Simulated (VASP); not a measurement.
# Hf32CuO64 (a cell with a defect) in VASP: single point with PBE

Aim: the single point of Hf32CuO64 (a cell with a defect) with PBE.

All numbers are computed with VASP 6.6.1; they aren't measurements. Logs are shortened: lines on timing, memory, paths and dates and some standing lists are left out, and cuts for length are marked.

## 1. The cell of the first run

The cell holds a defect, 97 atoms: a = 10.589 Å, b = 11.438 Å, c = 10.203 Å, α = 90.00°, β = 90.00°, γ = 62.43°.

## 2. Single point, PBE

Input file INCAR:

```
SYSTEM = Hf32CuO64
PREC = Accurate ; ENCUT = 520
EDIFF = 1E-6 ; ISMEAR = 0
SIGMA = 0.01 ; LREAL = Auto
LASPH = .TRUE. ; NELM = 120
ALGO = Normal ; ISIF = 2
LWAVE = .FALSE. ; LCHARG = .FALSE.
GGA = PE ; NELECT = 714.0
NBANDS = 412 ; GGA_COMPAT = .FALSE.
```

Input file KPOINTS:

```
regular mesh
0
G
  1 1 1
  0 0 0
```

Input file POSCAR:

```
Hf32CuO64
1.0
   10.5886410500      0.0000000000      0.0000000000
    5.2943205200     10.1394069600      0.0000000000
    0.0000000000      0.0000000000     10.2034546700
Hf O Cu
32 64 1
Direct
    0.1994035354      0.6339210054      0.1199394982
    0.4567777431      0.1324405515      0.1077487547
    0.1471716433      0.1333452173      0.3706789049
    0.4149216562      0.6333440450      0.3706398535
    0.0823763510      0.3666581125      0.1193265453
    0.3324971341      0.8674739586      0.1206628016
    0.0499537117      0.8635783552      0.3701696211
    0.2981791508      0.3719515559      0.3694292111
    0.1984026576      0.6346588390      0.6221515179
    0.4499521615      0.1349063002      0.6277106640
    0.1670608242      0.1328702925      0.8705070525
    0.4169542477      0.6338118051      0.8703205703
    0.0828256739      0.3659417569      0.6218059850
    0.3313864966      0.8685049438      0.6203648975
    0.0505601015      0.8666654445      0.8703268087
    0.2986882223      0.3694265724      0.8701305180
    0.7006414076      0.6307499985      0.1176387694
    0.9469194195      0.1320104474      0.1174350557
    0.6698865745      0.1329419740      0.3686537677
    0.9196777963      0.6296829003      0.3697728128
    0.5811823705      0.3682597842      0.1195433723
    0.8339647096      0.8658664670      0.1198568314
    0.5618813247      0.8480952583      0.3713437082
    0.7960188116      0.3683934265      0.3701948080
    0.7013826023      0.6306392691      0.6221506533
    0.9456133324      0.1347141850      0.6234716767
    0.6715539182      0.1325183744      0.8683714372
    0.9173966035      0.6340982812      0.8698028323
    0.5805040314      0.3671963608      0.6190608197
    0.8318357169      0.8672468481      0.6192970474
    0.5504106044      0.8645636852      0.8696397721
    0.7999302922      0.3677127062      0.8699186944
    0.1627876327      0.0332582200      0.1923787030
    0.4146461376      0.5345627999      0.1926967658
    0.0453089645      0.0324181454      0.4451048639
    0.2991811402      0.5349612783      0.4439773314
   -0.0008978042      0.7303310388      0.2453530387
    0.2420825502      0.2331382314      0.2496285885
    0.0196902291      0.7299359661      0.4954826458
    0.2676614523      0.2338746258      0.5005482917
    0.2494881962      0.7699941307      0.4954263844
    0.5017205693      0.2645629264      0.4938206194
    0.2304039469      0.7681879447      0.2455672045
    0.4783977632      0.2718006722      0.2406023891
    0.1981952859      0.4673038579      0.1928196549
    0.4541893470      0.9632540288      0.1863798214
    0.0839059741      0.4650274417      0.4432104308
    0.3333217457      0.9656569493      0.4373242781
    0.1642569833      0.0352752070      0.6907019275
    0.4149180482      0.5345164126      0.6918173172
    0.0496234525      0.0343715040      0.9402712929
    0.3005183963      0.5343199973      0.9428957955
   -0.0018572079      0.7323076313      0.7450005413
    0.2495951619      0.2315060162      0.7477339178
    0.0198138348      0.7313401492      0.9949186663
    0.2700318184      0.2332699864      0.9961603986
    0.2507915077      0.7694822113      0.9954591217
    0.5043942986      0.2675693316      0.9917866161
    0.2299261638      0.7698304641      0.7453439914
    0.4799143232      0.2708730490      0.7451837724
    0.1978283632      0.4673156317      0.6935664893
    0.4479827958      0.9667740495      0.6926975678
    0.0833954836      0.4669181470      0.9430055366
    0.3341248760      0.9669837112      0.9430756493
    0.6676210257      0.0335679923      0.1904715110
    0.9160866546      0.5314630986      0.1918103778
    0.5661587552      0.0187945632      0.4530034452
    0.7977399314      0.5344327993      0.4406150797
    0.5003104475      0.7294306143      0.2461412694
    0.7468404041      0.2312271467      0.2435916434
    0.5194802549      0.7274022904      0.4970624083
    0.7681502904      0.2300258993      0.4941594422
    0.7536113929      0.7637090218      0.4950884217
    0.9938337812      0.2716915795      0.4969691394
    0.7326368040      0.7650499980      0.2439587212
    0.9752748555      0.2669019232      0.2451492780
    0.6987603663      0.4658016785      0.1908627172
    0.9499564317      0.9650701018      0.1923448537
    0.5816532180      0.4647412066      0.4406918294
    0.8346262963      0.9643514755      0.4408940134
    0.6666770809      0.0348514569      0.6926006923
    0.9155048158      0.5335745713      0.6923505624
    0.5528138586      0.0333191981      0.9360648948
    0.8000915206      0.5343533343      0.9406965023
    0.4984786662      0.7320130923      0.7454827763
    0.7488542518      0.2321313184      0.7437807594
    0.5191405017      0.7308239047      0.9956069351
    0.7698037106      0.2324374256      0.9934483619
    0.7510182833      0.7687080638      0.9945117048
    1.0019539454      0.2681406195      0.9958755654
    0.7298101391      0.7689989531      0.7444537295
    0.9803835520      0.2688981557      0.7463960611
    0.6992353510      0.4648459523      0.6909333519
    0.9478018637      0.9665810057      0.6931191018
    0.5838574345      0.4670196918      0.9412424099
    0.8351437966      0.9667186343      0.9438585115
    0.4016581216      0.1005000322      0.3495144609
```

Potentials or basis: VASP PAW PBE potentials, release 64 (Hf_pv, O, Cu).

Command:

```
> cat potpaw_PBE.64/Hf_pv/POTCAR potpaw_PBE.64/O/POTCAR potpaw_PBE.64/Cu/POTCAR > POTCAR
> mpirun -np 1 vasp_gam > vasp.out
```

OUTCAR:

```text
SYSTEM = Hf32CuO64
   PREC = Accurate
   ENCUT = 520
   EDIFF = 1E-6
   ISMEAR = 0
   LREAL = Auto
   LASPH = .TRUE.
   NELM = 120
   ISIF = 2
   GGA = PE
   NELECT = 714.0

 ion  position               nearest neighbor table
   1  0.199  0.634  0.120-  45 2.05  55 2.13  43 2.14  52 2.14  34 2.15  57 2.26  37 2.28   4 3.43
                            12 3.43   7 3.47  15 3.49  22 3.54   6 3.55   8 3.69  16 3.72  21 3.77
   2  0.457  0.132  0.108-  83 2.08  56 2.10  46 2.11  65 2.15  58 2.18  44 2.18  38 2.48  97 2.60
                            27 3.34  16 3.44  19 3.49  21 3.51   5 3.62   8 3.63  31 3.67  22 3.74
   3  0.147  0.133  0.371-  35 2.06  74 2.10  33 2.11  48 2.13  76 2.17  38 2.21  40 2.46  97 2.55
                            26 3.34  18 3.35  24 3.44  13 3.53   5 3.53   7 3.68  14 3.74   8 3.75
   4  0.415  0.633  0.371-  79 2.05  69 2.14  34 2.14  41 2.14  36 2.15  43 2.24  71 2.27   1 3.43
                             9 3.44  23 3.46   6 3.50  14 3.51   7 3.53  29 3.72   8 3.73  21 3.73
   5  0.082  0.367  0.119-  66 2.03  90 2.11  63 2.14  38 2.14  45 2.17  56 2.25  76 2.33  16 3.43
                             8 3.44  11 3.49   3 3.53  18 3.58   2 3.62  20 3.71  28 3.73  17 3.76
   6  0.332  0.867  0.121-  33 2.05  57 2.13  64 2.14  46 2.15  69 2.17  87 2.26  43 2.28  31 3.44
                            23 3.46  12 3.50   4 3.50   1 3.55  17 3.57  11 3.73   3 3.75  18 3.79
   7  0.050  0.864  0.370-  35 2.06  39 2.13  43 2.13  80 2.15  78 2.15  37 2.23  41 2.27  22 3.42
                            30 3.42   1 3.47   9 3.48   4 3.53  20 3.53   3 3.68  18 3.76  19 3.77
   8  0.298  0.372  0.369-  36 2.02  45 2.12  47 2.15  44 2.16  40 2.20  38 2.29  42 2.31  97 2.78
                             5 3.44  13 3.46  10 3.58  19 3.61   2 3.63   1 3.69  20 3.72   9 3.72
   9  0.198  0.635  0.622-  61 2.05  39 2.13  59 2.14  36 2.15  50 2.15  53 2.26  41 2.27  12 3.43
[... 13 lines left out ...]
  16  0.299  0.369  0.870-  52 2.04  61 2.13  60 2.14  56 2.15  63 2.15  54 2.25  58 2.30  13 3.42
                             5 3.43   2 3.44  10 3.45  11 3.57  27 3.61   9 3.71   1 3.72  28 3.76
  17  0.701  0.631  0.118-  77 2.04  84 2.12  87 2.13  75 2.15  66 2.16  89 2.27  69 2.30  23 3.41
                            28 3.43  20 3.46  31 3.49  22 3.57   6 3.57  32 3.69  24 3.72  21 3.76
  18  0.947  0.132  0.117-  78 2.04  88 2.11  51 2.14  76 2.14  33 2.17  90 2.27  70 2.28   3 3.35
                            11 3.44  32 3.49  24 3.54  21 3.55   5 3.58  15 3.70  22 3.75   7 3.76
  19  0.670  0.133  0.369-  80 2.05  70 2.10  42 2.14  65 2.15  67 2.23  72 2.24  44 2.32  97 3.04
                             2 3.49  21 3.50  29 3.50  10 3.52  24 3.52   8 3.61  22 3.73  30 3.73
  20  0.920  0.630  0.370-  47 2.03  37 2.13  73 2.14  66 2.14  68 2.16  75 2.26  39 2.28  23 3.44
                            25 3.46  17 3.46  22 3.51  30 3.52   7 3.53   5 3.71   8 3.72  13 3.72
  21  0.581  0.368  0.120-  34 2.04  58 2.13  70 2.14  77 2.15  95 2.15  44 2.24  88 2.28  24 3.42
                            32 3.44  19 3.50   2 3.51  27 3.52  18 3.55  12 3.72   4 3.73  17 3.76
  22  0.834  0.866  0.120-  65 2.04  89 2.13  96 2.14  37 2.14  78 2.15  55 2.25  75 2.29   7 3.42
                            15 3.43  28 3.49  20 3.51   1 3.54  17 3.57  19 3.73  27 3.74   2 3.74
  23  0.562  0.848  0.371-  75 2.07  71 2.08  67 2.14  69 2.17  73 2.20  48 2.26  46 2.28  97 2.59
                            25 3.39  17 3.41  20 3.44  14 3.46   6 3.46   4 3.46
  24  0.796  0.368  0.370-  68 2.04  76 2.13  79 2.14  77 2.14  72 2.15  74 2.27  70 2.27  29 3.42
                            21 3.42   3 3.44  19 3.52  26 3.52  18 3.54  25 3.72  17 3.72   4 3.76
[... 404 lines left out ...]
   AEXX    =    0.0000 exact exchange contribution
   IVDW    =     0    specifies the selected vdW correction
   LEPSILON=     F    determine dielectric tensor
   LRPA    =     F    only Hartree local field effects (RPA)
 non-spin polarized calculation
 Gauss-broadening in eV      SIGMA  =   0.01
  energy-cutoff  :      520.00
  volume of cell :     1095.47
 maximum number of plane-waves:     14778
 NGX is ok and might be reduce to    80
   NGX = 39   NGY = 43   NGZ = 37

 number of electron     714.0000004 magnetization

 Free energy of the ion-electron system (eV)
  ---------------------------------------------------
  ext. energy  EPLUGINS =         0.00000000
  ---------------------------------------------------
  free energy    TOTEN  =      -979.10395543 eV

  energy without entropy =     -979.10395543  energy(sigma->0) =     -979.10395543

 E-fermi :   4.7093     XC(G=0): -11.6246

 val. band max:        4.6255744927   @ k =   0.0000   0.0000   0.0000
 cond. band min:       7.6839725112   @ k =   0.0000   0.0000   0.0000
 fundamental gap:      3.0583980185
 Fermi energy:         4.7093105102

 k-point     1 :       0.0000    0.0000    0.0000
  band No.  band energies     occupation
      1     -26.2675      2.00000
      2     -26.2442      2.00000
      3     -26.2263      2.00000
      4     -26.2067      2.00000
      5     -26.1921      2.00000
      6     -26.1845      2.00000
[... 361 lines left out ...]
    368       8.1653      0.00000
    369       8.1708      0.00000
 [bands above 369 left out]

------------------------ aborting loop because EDIFF is reached ----------------------------------------

  FORCE on cell =-STRESS in cart. coord.  units (eV):
  Direction    XX          YY          ZZ          XY          YZ          ZX
  --------------------------------------------------------------------------------------
  -------------------------------------------------------------------------------------
  Total      -16.0260540    -17.9190005    -16.7819560     -0.8347047      0.7663892     -1.6741366
  in kB      -23.4388966    -26.2074245    -24.5444407     -1.2207970      1.1208821     -2.4485076
  external PRESSURE =     -24.7302539 kB  Pullay stress =       0.0000000 kB

 VOLUME and BASIS-vectors are now :
 -----------------------------------------------------------------------------
  energy-cutoff  :      520.00
  volume of cell :     1095.47
      direct lattice vectors                 reciprocal lattice vectors
    10.588641050  0.000000000  0.000000000     0.094440825 -0.049312549  0.000000000
     5.294320520 10.139406960  0.000000000     0.000000000  0.098625097  0.000000000
     0.000000000  0.000000000 10.203454670     0.000000000  0.000000000  0.098006022

 POSITION                                       TOTAL-FORCE (eV/Angst)
 -----------------------------------------------------------------------------------
      5.46759      6.42758      1.22380         0.044538     -0.006116     -0.032186
      5.53784      1.34287      1.09941         0.066603     -0.011273     -0.070899
      2.26432      1.35204      3.78221        -0.106800     -0.000686     -0.061188
      7.74658      6.42173      3.78181        -0.044253     -0.013519     -0.039773
      2.81346      3.71770      1.21754         0.046718      0.024312     -0.042870
      8.11338      8.79567      1.23118         0.040052      0.003108     -0.042960
[... 89 lines left out ...]
     13.96116      9.80195      9.63062         0.014849      0.006533      0.010090
      4.78509      1.01901      3.56625        -0.023143     -0.000939     -0.034044
 -----------------------------------------------------------------------------------
    total drift:                               -0.017295     -0.011662      0.010410

  FREE ENERGIE OF THE ION-ELECTRON SYSTEM (eV)
  ---------------------------------------------------
  free  energy   TOTEN  =      -979.1039554285 eV

  energy  without entropy=     -979.1039554285  energy(sigma->0) =     -979.10395543
```

Wall time 29 min (1 thread of AMD EPYC 7R43 (Zen 3), shared host); peak memory 1.2 GiB.

Results:

```yaml
Free_energy: -979.1040 eV
Largest_force: 0.128 eV/Å
```

Forces in eV/Å, atoms in the order of the input:
```
Hf   0.045 -0.006 -0.032
Hf   0.067 -0.011 -0.071
Hf  -0.107 -0.001 -0.061
Hf  -0.044 -0.014 -0.040
Hf   0.047  0.024 -0.043
Hf   0.040  0.003 -0.043
Hf  -0.054  0.008 -0.039
Hf  -0.063  0.042 -0.041
Hf   0.038 -0.006 -0.044
Hf   0.059 -0.009 -0.006
Hf  -0.055  0.002 -0.035
Hf  -0.040 -0.007 -0.033
Hf   0.045  0.019 -0.041
Hf   0.025 -0.016 -0.027
Hf  -0.049  0.008 -0.039
Hf  -0.055  0.018 -0.043
Hf   0.046 -0.008 -0.036
Hf   0.043 -0.005 -0.029
Hf  -0.001 -0.017 -0.021
Hf  -0.046 -0.002 -0.037
Hf   0.049  0.010 -0.031
Hf   0.055  0.004 -0.039
Hf  -0.012 -0.039 -0.029
Hf  -0.048  0.010 -0.036
Hf   0.053 -0.010 -0.045
Hf   0.030 -0.006 -0.041
Hf  -0.037 -0.006 -0.041
Hf  -0.045 -0.008 -0.034
Hf   0.055  0.012 -0.034
Hf   0.049  0.001 -0.043
Hf  -0.040 -0.002 -0.039
Hf  -0.048  0.011 -0.041
O   -0.009 -0.007  0.022
O   -0.019 -0.008  0.011
O    0.044  0.011 -0.002
O    0.016 -0.013  0.010
O   -0.015  0.039  0.022
O   -0.067  0.107 -0.019
O    0.031  0.043  0.025
O    0.023  0.058  0.067
O    0.025 -0.038  0.023
O    0.023 -0.029  0.029
O   -0.024 -0.040  0.025
O   -0.024 -0.031  0.008
O   -0.007  0.001  0.022
O   -0.028 -0.002 -0.020
O    0.019  0.008  0.013
O   -0.015 -0.006  0.046
O   -0.010 -0.008  0.015
O   -0.017 -0.009  0.015
O    0.020 -0.007  0.018
O    0.010 -0.011  0.013
O   -0.020  0.031  0.025
O   -0.018  0.032  0.023
O    0.023  0.038  0.024
O    0.036  0.031  0.028
O    0.022 -0.039  0.023
O    0.013 -0.053  0.043
O   -0.030 -0.040  0.024
O   -0.032 -0.046  0.007
O   -0.008 -0.001  0.019
O   -0.011  0.015  0.016
O    0.019  0.003  0.013
O    0.012  0.006  0.009
O   -0.022 -0.001  0.008
O   -0.010 -0.016  0.007
O    0.074 -0.025  0.039
O    0.013 -0.020  0.013
O   -0.012  0.046  0.046
O   -0.033  0.035  0.026
O    0.033  0.051  0.009
O    0.016  0.038  0.021
O    0.001 -0.029  0.010
O    0.024 -0.057  0.014
O   -0.029 -0.038  0.037
O   -0.018 -0.057  0.047
O   -0.020  0.005  0.013
O   -0.017  0.010  0.007
O    0.019  0.003  0.019
O    0.018  0.010  0.012
O   -0.025  0.002  0.020
O   -0.021 -0.006  0.014
O    0.010  0.002  0.035
O    0.011 -0.010  0.021
O   -0.019  0.040  0.037
O   -0.014  0.026  0.022
O    0.029  0.038  0.013
O    0.028  0.026  0.020
O    0.023 -0.038  0.018
O    0.028 -0.034  0.023
O   -0.033 -0.036  0.027
O   -0.024 -0.037  0.023
O   -0.013  0.011  0.016
O   -0.011  0.012  0.018
O    0.014  0.010  0.011
O    0.015  0.007  0.010
Cu  -0.023 -0.001 -0.034
```

Caveat: the k points lie up to 0.67 Å⁻¹ apart; the cell carries a net charge on a neutralising background, which shifts energy and pressure; the cell is charged against a uniform background, so pressure and absolute levels hang on convention; spin-orbit coupling is left out, which moves the levels of the heavy elements.
